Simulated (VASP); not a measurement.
# SrAl2 (P4/nmm) in VASP: notebook

The runs below take SrAl2 through single point, with PBEsol.

All numbers are computed with VASP 6.6.1; they aren't measurements. Logs are shortened: lines on timing, memory, paths and dates and some standing lists are left out, and cuts for length are marked.

### Step 1. The cell of the first run

It takes space group P4/nmm (No. 129, tetragonal). Conventional cell: a = 4.465 Å, b = 4.465 Å, c = 7.901 Å, α = 90.00°, β = 90.00°, γ = 90.00°. Sr (site symmetry 4mm) has 10 Al at 3.30 to 4.17 Å and 8 Sr at 4.19 to 4.47 Å within 4.5 Å. Within 3.6 Å of Al (site symmetry -4m2) lie 8 Al at 2.74 to 3.16 Å and 4 Sr at 3.41 Å. Within 3.8 Å of Al (site symmetry 4mm) lie 4 Al at 2.74 Å and 5 Sr at 3.30 to 3.73 Å.

### Step 2. Single point, PBEsol

INCAR

```
SYSTEM = SrAl2
ALGO     = Normal         ! electronic algorithm
EDIFF    = 1E-6           ! SCF threshold, eV
ENCUT    = 500            ! plane-wave cutoff, eV
GGA      = PS             ! functional
GGA_COMPAT= .FALSE.      
ISIF     = 2              ! what is computed and relaxed
ISMEAR   = -1             ! smearing method
LASPH    = .TRUE.         ! aspherical terms in the spheres
LCHARG   = .FALSE.        ! write CHGCAR
LREAL    = .FALSE.        ! projectors in reciprocal space
LWAVE    = .FALSE.        ! write WAVECAR
NBANDS   = 25             ! bands
NELM     = 120            ! most SCF steps
PREC     = Accurate       ! precision mode
SIGMA    = 0.2            ! smearing width, eV
```

KPOINTS

```
k-points
0
G
  5 5 3
  0 0 0
```

POSCAR

```
SrAl2
1.0
    4.4654826100      0.0000000000      0.0000000000
    0.0000000000      4.4654826100      0.0000000000
    0.0000000000      0.0000000000      7.9013224800
Sr Al
2 4
Direct
    0.5000000000      0.0000000000      0.3255174200
    0.0000000000      0.5000000000      0.6744825800
    0.0000000000      0.0000000000      0.0000000000
    0.5000000000      0.5000000000      0.0000000000
    0.0000000000      0.5000000000      0.2020930700
    0.5000000000      0.0000000000      0.7979069300
```

Potentials or basis: VASP PAW PBE potentials, release 64 (Sr_sv, Al).

The run is started by

```
$ cat potpaw_PBE.64/Sr_sv/POTCAR potpaw_PBE.64/Al/POTCAR > POTCAR
$ mpirun -np 1 vasp_std > vasp.out
```

OUTCAR:

```text
SYSTEM = SrAl2
   EDIFF = 1E-6
   ENCUT = 500
   GGA = PS
   ISIF = 2
   ISMEAR = -1
   LASPH = .TRUE.
   LREAL = .FALSE.
   NELM = 120
   PREC = Accurate

 ion  position               nearest neighbor table
   1  0.500  0.000  0.326-   5 3.30   5 3.30   5 3.30   5 3.30   4 3.41   3 3.41   3 3.41   4 3.41
                             6 3.73   6 4.17   2 4.19   2 4.19   2 4.19   2 4.19
   2  0.000  0.500  0.674-   6 3.30   6 3.30   6 3.30   6 3.30   4 3.41   4 3.41   3 3.41   3 3.41
                             5 3.73   5 4.17   1 4.19   1 4.19   1 4.19   1 4.19
   3  0.000  0.000  0.000-   5 2.74   6 2.74   5 2.74   6 2.74   4 3.16   4 3.16   4 3.16   4 3.16
                             1 3.41   2 3.41   2 3.41   1 3.41
   4  0.500  0.500  0.000-   5 2.74   6 2.74   6 2.74   5 2.74   3 3.16   3 3.16   3 3.16   3 3.16
                             2 3.41   1 3.41   2 3.41   1 3.41
   5  0.000  0.500  0.202-   3 2.74   4 2.74   3 2.74   4 2.74   1 3.30   1 3.30   1 3.30   1 3.30
                             2 3.73   2 4.17
   6  0.500  0.000  0.798-   3 2.74   4 2.74   4 2.74   3 2.74   2 3.30   2 3.30   2 3.30   2 3.30
                             1 3.73   1 4.17

  LATTYP: Found a simple tetragonal cell.
 ALAT       =     4.4654826100
 C/A-ratio  =     1.7694218453

  Lattice vectors:

 A1 = (   4.4654826100,   0.0000000000,   0.0000000000)
 A2 = (   0.0000000000,   4.4654826100,   0.0000000000)
 A3 = (   0.0000000000,   0.0000000000,   7.9013224800)

Analysis of symmetry for initial positions (statically):
=====================================================================
 Subroutine PRICEL returns:
 Original cell was already a primitive cell.

 Routine SETGRP: Setting up the symmetry group for a
 simple tetragonal supercell.

 Subroutine GETGRP returns: Found 16 space group operations
 (whereof  8 operations were pure point group operations)
 out of a pool of 16 trial point group operations.

The static configuration has the point symmetry D_2d.
 The point group associated with its full space group is D_4h.

Analysis of symmetry for dynamics (positions and initial velocities):
=====================================================================
 Subroutine PRICEL returns:
 Original cell was already a primitive cell.

 Routine SETGRP: Setting up the symmetry group for a
 simple tetragonal supercell.

 Subroutine GETGRP returns: Found 16 space group operations
 (whereof  8 operations were pure point group operations)
 out of a pool of 16 trial point group operations.

The dynamic configuration has the point symmetry D_2d.
 The point group associated with its full space group is D_4h.

[... 96 lines left out ...]
   NSW    =      0    number of steps for IOM
   IBRION =     -1    ionic relax: 0-MD 1-quasi-New 2-CG
   NFREE  =      0    steps in history (QN), initial steepest desc. (CG)
   ISIF   =      2    stress and relaxation
   ISYM   =      2    0-nonsym 1-usesym 2-fastsym
   POTIM  = 0.5000    time-step for ionic-motion
   TEBEG  =    0.0;   TEEND  =   0.0 temperature during run
   PSTRESS=    0.0 pullay stress
   NELECT =      32.0000    total number of electrons
   NUPDOWN=      -1.0000    fix difference up-down
   EMIN   =  10.00;   EMAX   =-10.00  energy-range for DOS
   EFERMI =   0.00;   METHOD = LEGACY
   ISMEAR =    -1;   SIGMA  =   0.20  broadening in eV -4-tet -1-fermi 0-gaus
   EFERMI_NEDOS =   21; number of points for ismear=-14 and -15
   IALGO  =     38    algorithm
   IMIX   =      4    mixing-type and parameters
     AMIX     =   0.40;   BMIX     =  1.00
     AMIX_MAG =   1.60;   BMIX_MAG =  1.00
  volume/ion in A,a.u.               =      26.26       177.21
  Fermi-wavevector in a.u.,A,eV,Ry     =   0.962305  1.818492 12.599409  0.926030
  Thomas-Fermi vector in A             =   2.091752
   LORBIT       =      0    0 simple, 1 ext, 2 COOP (PROOUT), +10 PAW based schemes
   GGA     = PS    functional components
   LHFCALC =     F    Hartree Fock is set to
   AEXX    =    0.0000 exact exchange contribution
   IVDW    =     0    specifies the selected vdW correction
   LEPSILON=     F    determine dielectric tensor
   LRPA    =     F    only Hartree local field effects (RPA)
 non-spin polarized calculation
  energy-cutoff  :      500.00
  volume of cell :      157.56
 maximum number of plane-waves:      4057
 NGX is ok and might be reduce to    36
   NGX = 17   NGY = 17   NGZ = 29

 number of electron      32.0000001 magnetization

 Free energy of the ion-electron system (eV)
  ---------------------------------------------------
  ext. energy  EPLUGINS =         0.00000000
  ---------------------------------------------------
  free energy    TOTEN  =       -21.66907758 eV

  energy without entropy =      -21.33678252  energy(sigma->0) =      -21.50293005

 E-fermi :   4.1856     XC(G=0):  -9.0082

 val. band max:        4.1607724716   @ k =   0.2000   0.0000   0.0000
 cond. band min:       4.1907487046   @ k =   0.0000   0.0000   0.0000
 fundamental gap:      0.0299762330
 Fermi energy:         4.1855565398

 k-point     1 :       0.0000    0.0000    0.0000
  band No.  band energies     occupation
      1     -31.3110      2.00000
      2     -31.2980      2.00000
      3     -13.4679      2.00000
      4     -13.3733      2.00000
      5     -13.3733      2.00000
      6     -13.3597      2.00000
[... 325 lines left out ...]
     24       9.0893      0.00000
     25       9.1527      0.00000

------------------------ aborting loop because EDIFF is reached ----------------------------------------

  FORCE on cell =-STRESS in cart. coord.  units (eV):
  Direction    XX          YY          ZZ          XY          YZ          ZX
  --------------------------------------------------------------------------------------
  -------------------------------------------------------------------------------------
  Total       -0.7941894     -0.7941894     -1.0459449      0.0000000      0.0000000      0.0000000
  in kB       -8.0760330     -8.0760330    -10.6361095      0.0000000      0.0000000      0.0000000
  external PRESSURE =      -8.9293919 kB  Pullay stress =       0.0000000 kB

 VOLUME and BASIS-vectors are now :
 -----------------------------------------------------------------------------
  energy-cutoff  :      500.00
  volume of cell :      157.56
      direct lattice vectors                 reciprocal lattice vectors
     4.465482610  0.000000000  0.000000000     0.223939961  0.000000000  0.000000000
     0.000000000  4.465482610  0.000000000     0.000000000  0.223939961  0.000000000
     0.000000000  0.000000000  7.901322480     0.000000000  0.000000000  0.126561092

 POSITION                                       TOTAL-FORCE (eV/Angst)
 -----------------------------------------------------------------------------------
      2.23274      0.00000      2.57202        -0.000000      0.000000     -0.023841
      0.00000      2.23274      5.32930         0.000000      0.000000      0.023841
      0.00000      0.00000      0.00000        -0.000000      0.000000      0.000000
      2.23274      2.23274      0.00000         0.000000      0.000000      0.000000
      0.00000      2.23274      1.59680        -0.000000      0.000000      0.038912
      2.23274      0.00000      6.30452         0.000000     -0.000000     -0.038912
 -----------------------------------------------------------------------------------
    total drift:                                0.000000      0.000000      0.000000

  FREE ENERGIE OF THE ION-ELECTRON SYSTEM (eV)
  ---------------------------------------------------
  free  energy   TOTEN  =       -21.6690775775 eV

  energy  without entropy=      -21.3367825163  energy(sigma->0) =      -21.50293005
```

It used 37 s of CPU time on 1 thread of Intel(R) Xeon(R) Processor (Emerald Rapids) (shared host).

What came out:

| Quantity | Value |
| --- | --- |
| Free energy | -21.6691 eV |
| Pressure | -0.9 GPa |
| Largest force | 0.039 eV/Å |
| Band gap on the k mesh | zero (bands 16 and 17 overlap by 0.32 eV) |

Forces in eV/Å, atoms in the order of the input:
```
Sr   0.000  0.000 -0.024
Sr   0.000  0.000  0.024
Al   0.000  0.000  0.000
Al   0.000  0.000  0.000
Al   0.000  0.000  0.039
Al   0.000  0.000 -0.039
```

Stress tensor (GPa, compression positive):
```
-0.81  0.00  0.00
 0.00 -0.81  0.00
 0.00  0.00 -1.06
```

Caveat: the PAW data sets were made with another functional, which shifts forces and pressure a little.

### Step 3. Single point, PBEsol

INCAR

```
PREC     = Accurate       # precision mode
ENCUT    = 500            # plane-wave cutoff, eV
EDIFF    = 1E-6           # SCF threshold, eV
ISMEAR   = -1             # smearing method
SIGMA    = 0.1            # smearing width, eV
LREAL    = F              # projectors in reciprocal space
LASPH    = T              # aspherical terms in the spheres
NELM     = 120            # most SCF steps
ALGO     = Normal         # electronic algorithm
ISIF     = 2              # what is computed and relaxed
LWAVE    = F              # write WAVECAR
LCHARG   = F              # write CHGCAR
GGA      = PS             # functional
NBANDS   = 25             # bands
GGA_COMPAT= F
```

KPOINTS

```
Automatic mesh
0
Gamma
  5 5 3
```

POSCAR is that of step 2.

Potentials or basis: VASP PAW PBE potentials, release 64 (Sr_sv, Al).

The run is started by

```
$ cat potpaw_PBE.64/Sr_sv/POTCAR potpaw_PBE.64/Al/POTCAR > POTCAR
$ mpirun -np 1 vasp_std > vasp.out
```

It took 42 s on 1 thread of Intel Xeon 8481C, shared host; peak memory 0.27 GiB.

It converged, with:

```yaml
Free_energy: -21.5558 eV
Pressure: -1.0 GPa
Largest_force: 0.069 eV/Å
Band_gap_on_the_k_mesh: zero (bands 16 and 17 overlap by 0.33 eV)
```

Forces in eV/Å, atoms in the order of the input:
```
Sr   0.000  0.000 -0.069
Sr   0.000  0.000  0.069
Al   0.000  0.000  0.000
Al   0.000  0.000  0.000
Al   0.000  0.000  0.065
Al   0.000  0.000 -0.065
```

Stress tensor (GPa, compression positive):
```
-0.90  0.00  0.00
 0.00 -0.90  0.00
 0.00  0.00 -1.15
```

Levels at points of the mesh, in eV from the Fermi level:
```tsv
k point	band 13	band 14	band 15	band 16	band 17	band 18	band 19	band 20
(0.00, 0.00, 0.00)	-2.01	-1.89	-0.03	0.26	0.31	0.92	0.92	1.82
```

Caveat: the PAW data sets were made with another functional, which shifts forces and pressure a little.

The gap in the log of VASP goes by the Fermi energy; the results here count the filled bands.